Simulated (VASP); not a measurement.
# Eu3Zn8P8 (a cell with a defect) in VASP: single point with PBEsol

Aim: the single point of Eu3Zn8P8 (a cell with a defect) with PBEsol.

Program: VASP 6.6.1. These are calculated values, not measurements. Logs are shortened: lines on timing, memory, paths and dates and some standing lists are left out, and cuts for length are marked.

### Step 1. The cell of the first run

The cell holds a defect, 19 atoms: a = 6.723 Å, b = 8.039 Å, c = 8.039 Å, α = 120.00°, β = 90.00°, γ = 90.00°.

### Step 2. Single point, PBEsol, collinear spin, ferromagnetic start

The input, INCAR:

```
ALGO = Normal
EDIFF = 1E-6
ENCUT = 520
GGA = PS
ISIF = 2
ISMEAR = 0
ISPIN = 2
KPAR = 4
LASPH = T
LCHARG = F
LMAXMIX = 6
LORBIT = 11
LREAL = Auto
LWAVE = F
MAGMOM = 7.35 7.35 7.35 0 0 0 0 0 0 0 0 0 0 0 0 0 0 0 0
NBANDS = 112
NELM = 150
PREC = Accurate
SIGMA = 0.05
```

The input, KPOINTS:

```
k-points
0
Gamma
  3 3 3
```

The input, POSCAR:

```
Eu3Zn8P8
1.0
    0.0000000000      0.0000000000     -6.7232891450
    4.0193673469     -6.9617484705      0.0000000000
   -8.0387347037      0.0000000057      0.0000000000
Eu P Zn
3 8 8
Direct
    0.0000000000      0.5000000000      0.0000000000
    0.0000000000      0.0000000000      0.5000000000
    0.0000000000      0.5000000000      0.5000000000
    0.2661966865      0.3365654525      0.1682827263
    0.2661966865      0.8317172737      0.1682827263
    0.2526565884      0.3333333333      0.6666666667
    0.2661966865      0.8317172737      0.6634345475
    0.7338033135      0.1682827263      0.3365654525
    0.7473434116      0.6666666667      0.3333333333
    0.7338033135      0.1682827263      0.8317172737
    0.7338033135      0.6634345475      0.8317172737
    0.6382378515      0.3281646412      0.1640823206
    0.6382378515      0.8359176794      0.1640823206
    0.6272568035      0.3333333333      0.6666666667
    0.6382378515      0.8359176794      0.6718353588
    0.3617621485      0.1640823206      0.3281646412
    0.3727431965      0.6666666667      0.3333333333
    0.3617621485      0.1640823206      0.8359176794
    0.3617621485      0.6718353588      0.8359176794
```

Potentials or basis: VASP PAW PBE potentials, release 64 (Eu, P, Zn).

Command:

```
$ cat potpaw_PBE.64/Eu/POTCAR potpaw_PBE.64/P/POTCAR potpaw_PBE.64/Zn/POTCAR > POTCAR
$ mpirun -np 4 vasp_std > vasp.out
```

OUTCAR:

```text
EDIFF = 1E-6
   ENCUT = 520
   GGA = PS
   ISIF = 2
   ISMEAR = 0
   ISPIN = 2
   LASPH = T
   LORBIT = 11
   LREAL = Auto
   NELM = 150
   PREC = Accurate

 ion  position               nearest neighbor table
   1  0.000  0.500  0.000-   6 2.88   9 2.88   5 2.92  10 2.92   4 2.92  11 2.92
   2  0.000  0.000  0.500-   6 2.88   9 2.88   5 2.92  10 2.92   7 2.92   8 2.92
   3  0.000  0.500  0.500-   6 2.88   9 2.88   8 2.92   7 2.92   4 2.92  11 2.92
   4  0.266  0.337  0.168-  16 2.40  18 2.40  17 2.41  12 2.50   3 2.92   1 2.92
   5  0.266  0.832  0.168-  16 2.40  19 2.40  17 2.41  13 2.50   1 2.92   2 2.92
   6  0.253  0.333  0.667-  18 2.47  19 2.47  16 2.47  14 2.52   2 2.88   1 2.88   3 2.88
   7  0.266  0.832  0.663-  19 2.40  18 2.40  17 2.41  15 2.50   3 2.92   2 2.92
   8  0.734  0.168  0.337-  12 2.40  13 2.40  14 2.41  16 2.50   3 2.92   2 2.92
   9  0.747  0.667  0.333-  13 2.47  12 2.47  15 2.47  17 2.52   2 2.88   1 2.88   3 2.88
  10  0.734  0.168  0.832-  15 2.40  12 2.40  14 2.41  18 2.50   1 2.92   2 2.92
  11  0.734  0.663  0.832-  15 2.40  13 2.40  14 2.41  19 2.50   3 2.92   1 2.92
  12  0.638  0.328  0.164-   8 2.40  10 2.40   9 2.47   4 2.50  16 2.95  18 2.95  17 2.96
  13  0.638  0.836  0.164-   8 2.40  11 2.40   9 2.47   5 2.50  16 2.95  19 2.95  17 2.96
  14  0.627  0.333  0.667-  10 2.41  11 2.41   8 2.41   6 2.52  18 2.96  19 2.96  16 2.96
  15  0.638  0.836  0.672-  11 2.40  10 2.40   9 2.47   7 2.50  18 2.95  19 2.95  17 2.96
  16  0.362  0.164  0.328-   4 2.40   5 2.40   6 2.47   8 2.50  13 2.95  12 2.95  14 2.96
  17  0.373  0.667  0.333-   5 2.41   4 2.41   7 2.41   9 2.52  13 2.96  12 2.96  15 2.96
  18  0.362  0.164  0.836-   7 2.40   4 2.40   6 2.47  10 2.50  15 2.95  12 2.95  14 2.96
  19  0.362  0.672  0.836-   7 2.40   5 2.40   6 2.47  11 2.50  15 2.95  13 2.95  14 2.96

  LATTYP: Found a hexagonal cell.
 ALAT       =     8.0387347037
 C/A-ratio  =     0.8363616157

  Lattice vectors:

 A1 = (   4.0193673469,  -6.9617484705,   0.0000000000)
 A2 = (  -8.0387347037,   0.0000000057,   0.0000000000)
 A3 = (   0.0000000000,   0.0000000000,  -6.7232891450)

Analysis of symmetry for initial positions (statically):
=====================================================================
 Subroutine PRICEL returns:
 Original cell was already a primitive cell.

 Routine SETGRP: Setting up the symmetry group for a
 hexagonal supercell.

 Subroutine GETGRP returns: Found 12 space group operations
 (whereof 12 operations were pure point group operations)
 out of a pool of 24 trial point group operations.

The static configuration has the point symmetry D_3d.

Analysis of symmetry for dynamics (positions and initial velocities):
=====================================================================
 Subroutine PRICEL returns:
 Original cell was already a primitive cell.

 Routine SETGRP: Setting up the symmetry group for a
 hexagonal supercell.

 Subroutine GETGRP returns: Found 12 space group operations
 (whereof 12 operations were pure point group operations)
 out of a pool of 24 trial point group operations.

The dynamic configuration has the point symmetry D_3d.

Analysis of structural, dynamic, and magnetic symmetry:
=====================================================================
 Subroutine PRICEL returns:
 Original cell was already a primitive cell.

 Routine SETGRP: Setting up the symmetry group for a
 hexagonal supercell.

 Subroutine GETGRP returns: Found 12 space group operations
 (whereof 12 operations were pure point group operations)
 out of a pool of 24 trial point group operations.

The overall configuration has the point symmetry D_3d.

 Subroutine INISYM returns: Found 12 space group operations
 (whereof 12 operations are pure point group operations),
 and found     1 'primitive' translations

----------------------------------------------------------------------------------------

                                     Primitive cell

  volume of cell :     376.2598

  direct lattice vectors                    reciprocal lattice vectors
     0.000000000  0.000000000 -6.723289145     0.000000000  0.000000000 -0.148736724
     4.019367347 -6.961748470  0.000000000    -0.000000000 -0.143642076  0.000000000
    -8.038734704  0.000000006  0.000000000    -0.124397687 -0.071821038  0.000000000

  length of vectors
     6.723289145  8.038734704  8.038734704     0.148736724  0.143642076  0.143642076

[... 90 lines left out ...]
   ISPIN  =      2    spin polarized calculation?
   LNONCOLLINEAR =      F non collinear calculations
   LSORBIT =      F    spin-orbit coupling
   LASPH  =      T    aspherical Exc in radial PAW
   ENCUT  =  520.0 eV  38.22 Ry    6.18 a.u.  12.50 14.95 14.95*2*pi/ulx,y,z
   NELM   =    150;   NELMIN=  2; NELMDL= -5     # of ELM steps
   EDIFF  = 0.1E-05   stopping-criterion for ELM
   LREAL  =      T    real-space projection
   EDIFFG = 0.1E-04   stopping-criterion for IOM
   NSW    =      0    number of steps for IOM
   IBRION =     -1    ionic relax: 0-MD 1-quasi-New 2-CG
   NFREE  =      0    steps in history (QN), initial steepest desc. (CG)
   ISIF   =      2    stress and relaxation
   ISYM   =      2    0-nonsym 1-usesym 2-fastsym
   POTIM  = 0.5000    time-step for ionic-motion
   TEBEG  =    0.0;   TEEND  =   0.0 temperature during run
   PSTRESS=    0.0 pullay stress
   NELECT =     187.0000    total number of electrons
   NUPDOWN=      -1.0000    fix difference up-down
   EMIN   =  10.00;   EMAX   =-10.00  energy-range for DOS
   EFERMI =   0.00;   METHOD = LEGACY
   ISMEAR =     0;   SIGMA  =   0.05  broadening in eV -4-tet -1-fermi 0-gaus
   EFERMI_NEDOS =   21; number of points for ismear=-14 and -15
   IALGO  =     38    algorithm
   IMIX   =      4    mixing-type and parameters
     AMIX     =   0.40;   BMIX     =  1.00
     AMIX_MAG =   1.60;   BMIX_MAG =  1.00
  volume/ion in A,a.u.               =      19.80       133.64
  Fermi-wavevector in a.u.,A,eV,Ry     =   1.296759  2.450520 22.879355  1.681585
  Thomas-Fermi vector in A             =   2.428195
   LORBIT       =     11    0 simple, 1 ext, 2 COOP (PROOUT), +10 PAW based schemes
   GGA     = PS    functional components
   LHFCALC =     F    Hartree Fock is set to
   AEXX    =    0.0000 exact exchange contribution
   IVDW    =     0    specifies the selected vdW correction
   LEPSILON=     F    determine dielectric tensor
   LRPA    =     F    only Hartree local field effects (RPA)
 spin polarized calculation
 Gauss-broadening in eV      SIGMA  =   0.05
  energy-cutoff  :      520.00
  volume of cell :      376.26
 maximum number of plane-waves:     10155
 NGX is ok and might be reduce to    50
   NGX = 25   NGY = 29   NGZ = 29

 number of electron     187.0000021 magnetization      19.2222207

 Free energy of the ion-electron system (eV)
  ---------------------------------------------------
  ext. energy  EPLUGINS =         0.00000000
  ---------------------------------------------------
  free energy    TOTEN  =      -105.34029811 eV

  energy without entropy =     -105.32656753  energy(sigma->0) =     -105.33343282

 E-fermi :   3.3955     XC(G=0): -10.3699

 val. band max:        3.3802540119   @ k =   0.3333   0.0000   0.0000
 cond. band min:       3.3979436474   @ k =   0.3333   0.0000   0.0000
 fundamental gap:      0.0176896355
 Fermi energy:         3.3954839171

 spin component 1

 k-point     1 :       0.0000    0.0000    0.0000
  band No.  band energies     occupation
      1     -37.5689      1.00000
      2     -37.5568      1.00000
      3     -37.5568      1.00000
      4     -16.5312      1.00000
      5     -16.4109      1.00000
      6     -16.3694      1.00000
[... 745 lines left out ...]
    104       3.3705      0.76000
    105       3.3705      0.75999
 Fermi energy:         3.3954839171

 spin component 2

 k-point     1 :       0.0000    0.0000    0.0000
  band No.  band energies     occupation
      1     -34.6228      1.00000
      2     -34.6064      1.00000
      3     -34.6064      1.00000
      4     -14.5194      1.00000
      5     -14.3535      1.00000
      6     -14.2992      1.00000
[... 745 lines left out ...]
    104       7.6265      0.00000
    105       7.6266      0.00000
 [bands above 105 left out]

------------------------ aborting loop because EDIFF is reached ----------------------------------------

  FORCE on cell =-STRESS in cart. coord.  units (eV):
  Direction    XX          YY          ZZ          XY          YZ          ZX
  --------------------------------------------------------------------------------------
  -------------------------------------------------------------------------------------
  Total       -4.4489870     -4.4489870     -1.4720702     -0.0000000      0.0000000     -0.0000000
  in kB      -18.9445331    -18.9445331     -6.2683219     -0.0000000      0.0000000     -0.0000000
  external PRESSURE =     -14.7191294 kB  Pullay stress =       0.0000000 kB

 VOLUME and BASIS-vectors are now :
 -----------------------------------------------------------------------------
  energy-cutoff  :      520.00
  volume of cell :      376.26
      direct lattice vectors                 reciprocal lattice vectors
     0.000000000  0.000000000 -6.723289145     0.000000000  0.000000000 -0.148736724
     4.019367347 -6.961748470  0.000000000    -0.000000000 -0.143642076  0.000000000
    -8.038734704  0.000000006  0.000000000    -0.124397687 -0.071821038  0.000000000

 POSITION                                       TOTAL-FORCE (eV/Angst)
 -----------------------------------------------------------------------------------
      2.00968     -3.48087      0.00000        -0.000000     -0.000000     -0.000000
     -4.01937      0.00000      0.00000        -0.000000     -0.000000     -0.000000
     -2.00968     -3.48087      0.00000        -0.000000     -0.000000     -0.000000
     -0.00000     -2.34308     -1.78972        -0.000000     -0.002681      0.028482
      1.99020     -5.79021     -1.78972        -0.002321      0.001340      0.028482
     -4.01937     -2.32058     -1.69868        -0.000000     -0.000000      0.011053
[... 11 lines left out ...]
     -6.06021     -1.14230     -2.43223         0.000553     -0.000320      0.008940
     -4.01937     -4.67715     -2.43223         0.000000      0.000639      0.008940
 -----------------------------------------------------------------------------------
    total drift:                                0.000000     -0.000000      0.000000

  FREE ENERGIE OF THE ION-ELECTRON SYSTEM (eV)
  ---------------------------------------------------
  free  energy   TOTEN  =      -105.3402981089 eV

  energy  without entropy=     -105.3265675316  energy(sigma->0) =     -105.33343282

 total charge

# of ion       s       p       d       f       tot
--------------------------------------------------
    1        2.036   5.715   0.451   6.487  14.689
    2        2.036   5.715   0.451   6.487  14.689
    3        2.036   5.715   0.451   6.487  14.689
    4        1.023   1.490   0.000   0.000   2.513
    5        1.023   1.490   0.000   0.000   2.513
    6        1.022   1.503   0.000   0.000   2.525
[... 11 lines left out ...]
   18        0.555   0.497   9.757   0.000  10.809
   19        0.555   0.497   9.757   0.000  10.809
--------------------------------------------------
tot         18.747  33.129  79.396  19.461 150.734

 magnetization (x)

# of ion       s       p       d       f       tot
--------------------------------------------------
    1       -0.009  -0.097   0.075   6.423   6.392
    2       -0.009  -0.097   0.075   6.423   6.392
    3       -0.009  -0.097   0.075   6.423   6.392
    4       -0.005  -0.050   0.000   0.000  -0.055
    5       -0.005  -0.050   0.000   0.000  -0.055
    6       -0.006  -0.058   0.000   0.000  -0.065
[... 11 lines left out ...]
   18       -0.001  -0.007  -0.007   0.000  -0.015
   19       -0.001  -0.007  -0.007   0.000  -0.015
--------------------------------------------------
tot         -0.072  -0.753   0.171  19.270  18.615
```

Run time: 10 min. Hardware: 4 MPI ranks of Intel Xeon 6975P-C (Granite Rapids), shared host; peak memory 0.81 GiB.

What came out:

- Free energy: -105.3403 eV
- Pressure: -1.5 GPa
- Largest force: 0.029 eV/Å
- Net moment: 19.22 μB per cell
- Site moments: Eu +6.39; P -0.06, -0.07 (each value once); Zn -0.01 μB
- Valence electrons inside the program's atomic spheres: Eu 14.69; P 2.51, 2.52 (each value once); Zn 10.81, 10.84 (each value once)

Forces in eV/Å, atoms in the order of the input:
```
Eu   0.000  0.000  0.000
Eu   0.000  0.000  0.000
Eu   0.000  0.000  0.000
P    0.000 -0.003  0.028
P   -0.002  0.001  0.028
P    0.000  0.000  0.011
P    0.002  0.001  0.028
P   -0.002 -0.001 -0.028
P    0.000  0.000 -0.011
P    0.002 -0.001 -0.028
P    0.000  0.003 -0.028
Zn   0.000 -0.001 -0.009
Zn  -0.001  0.000 -0.009
Zn   0.000  0.000  0.008
Zn   0.001  0.000 -0.009
Zn  -0.001  0.000  0.009
Zn   0.000  0.000 -0.008
Zn   0.001  0.000  0.009
Zn   0.000  0.001  0.009
```

Stress tensor (GPa, compression positive):
```
-1.89  0.00  0.00
 0.00 -1.89  0.00
 0.00  0.00 -0.63
```

Caveat: the PAW data sets were made with another functional, which shifts forces and pressure a little; spin-orbit coupling is left out, which moves the levels of the heavy elements; semilocal functionals describe open f shells poorly, which spoils levels, moments and volumes.
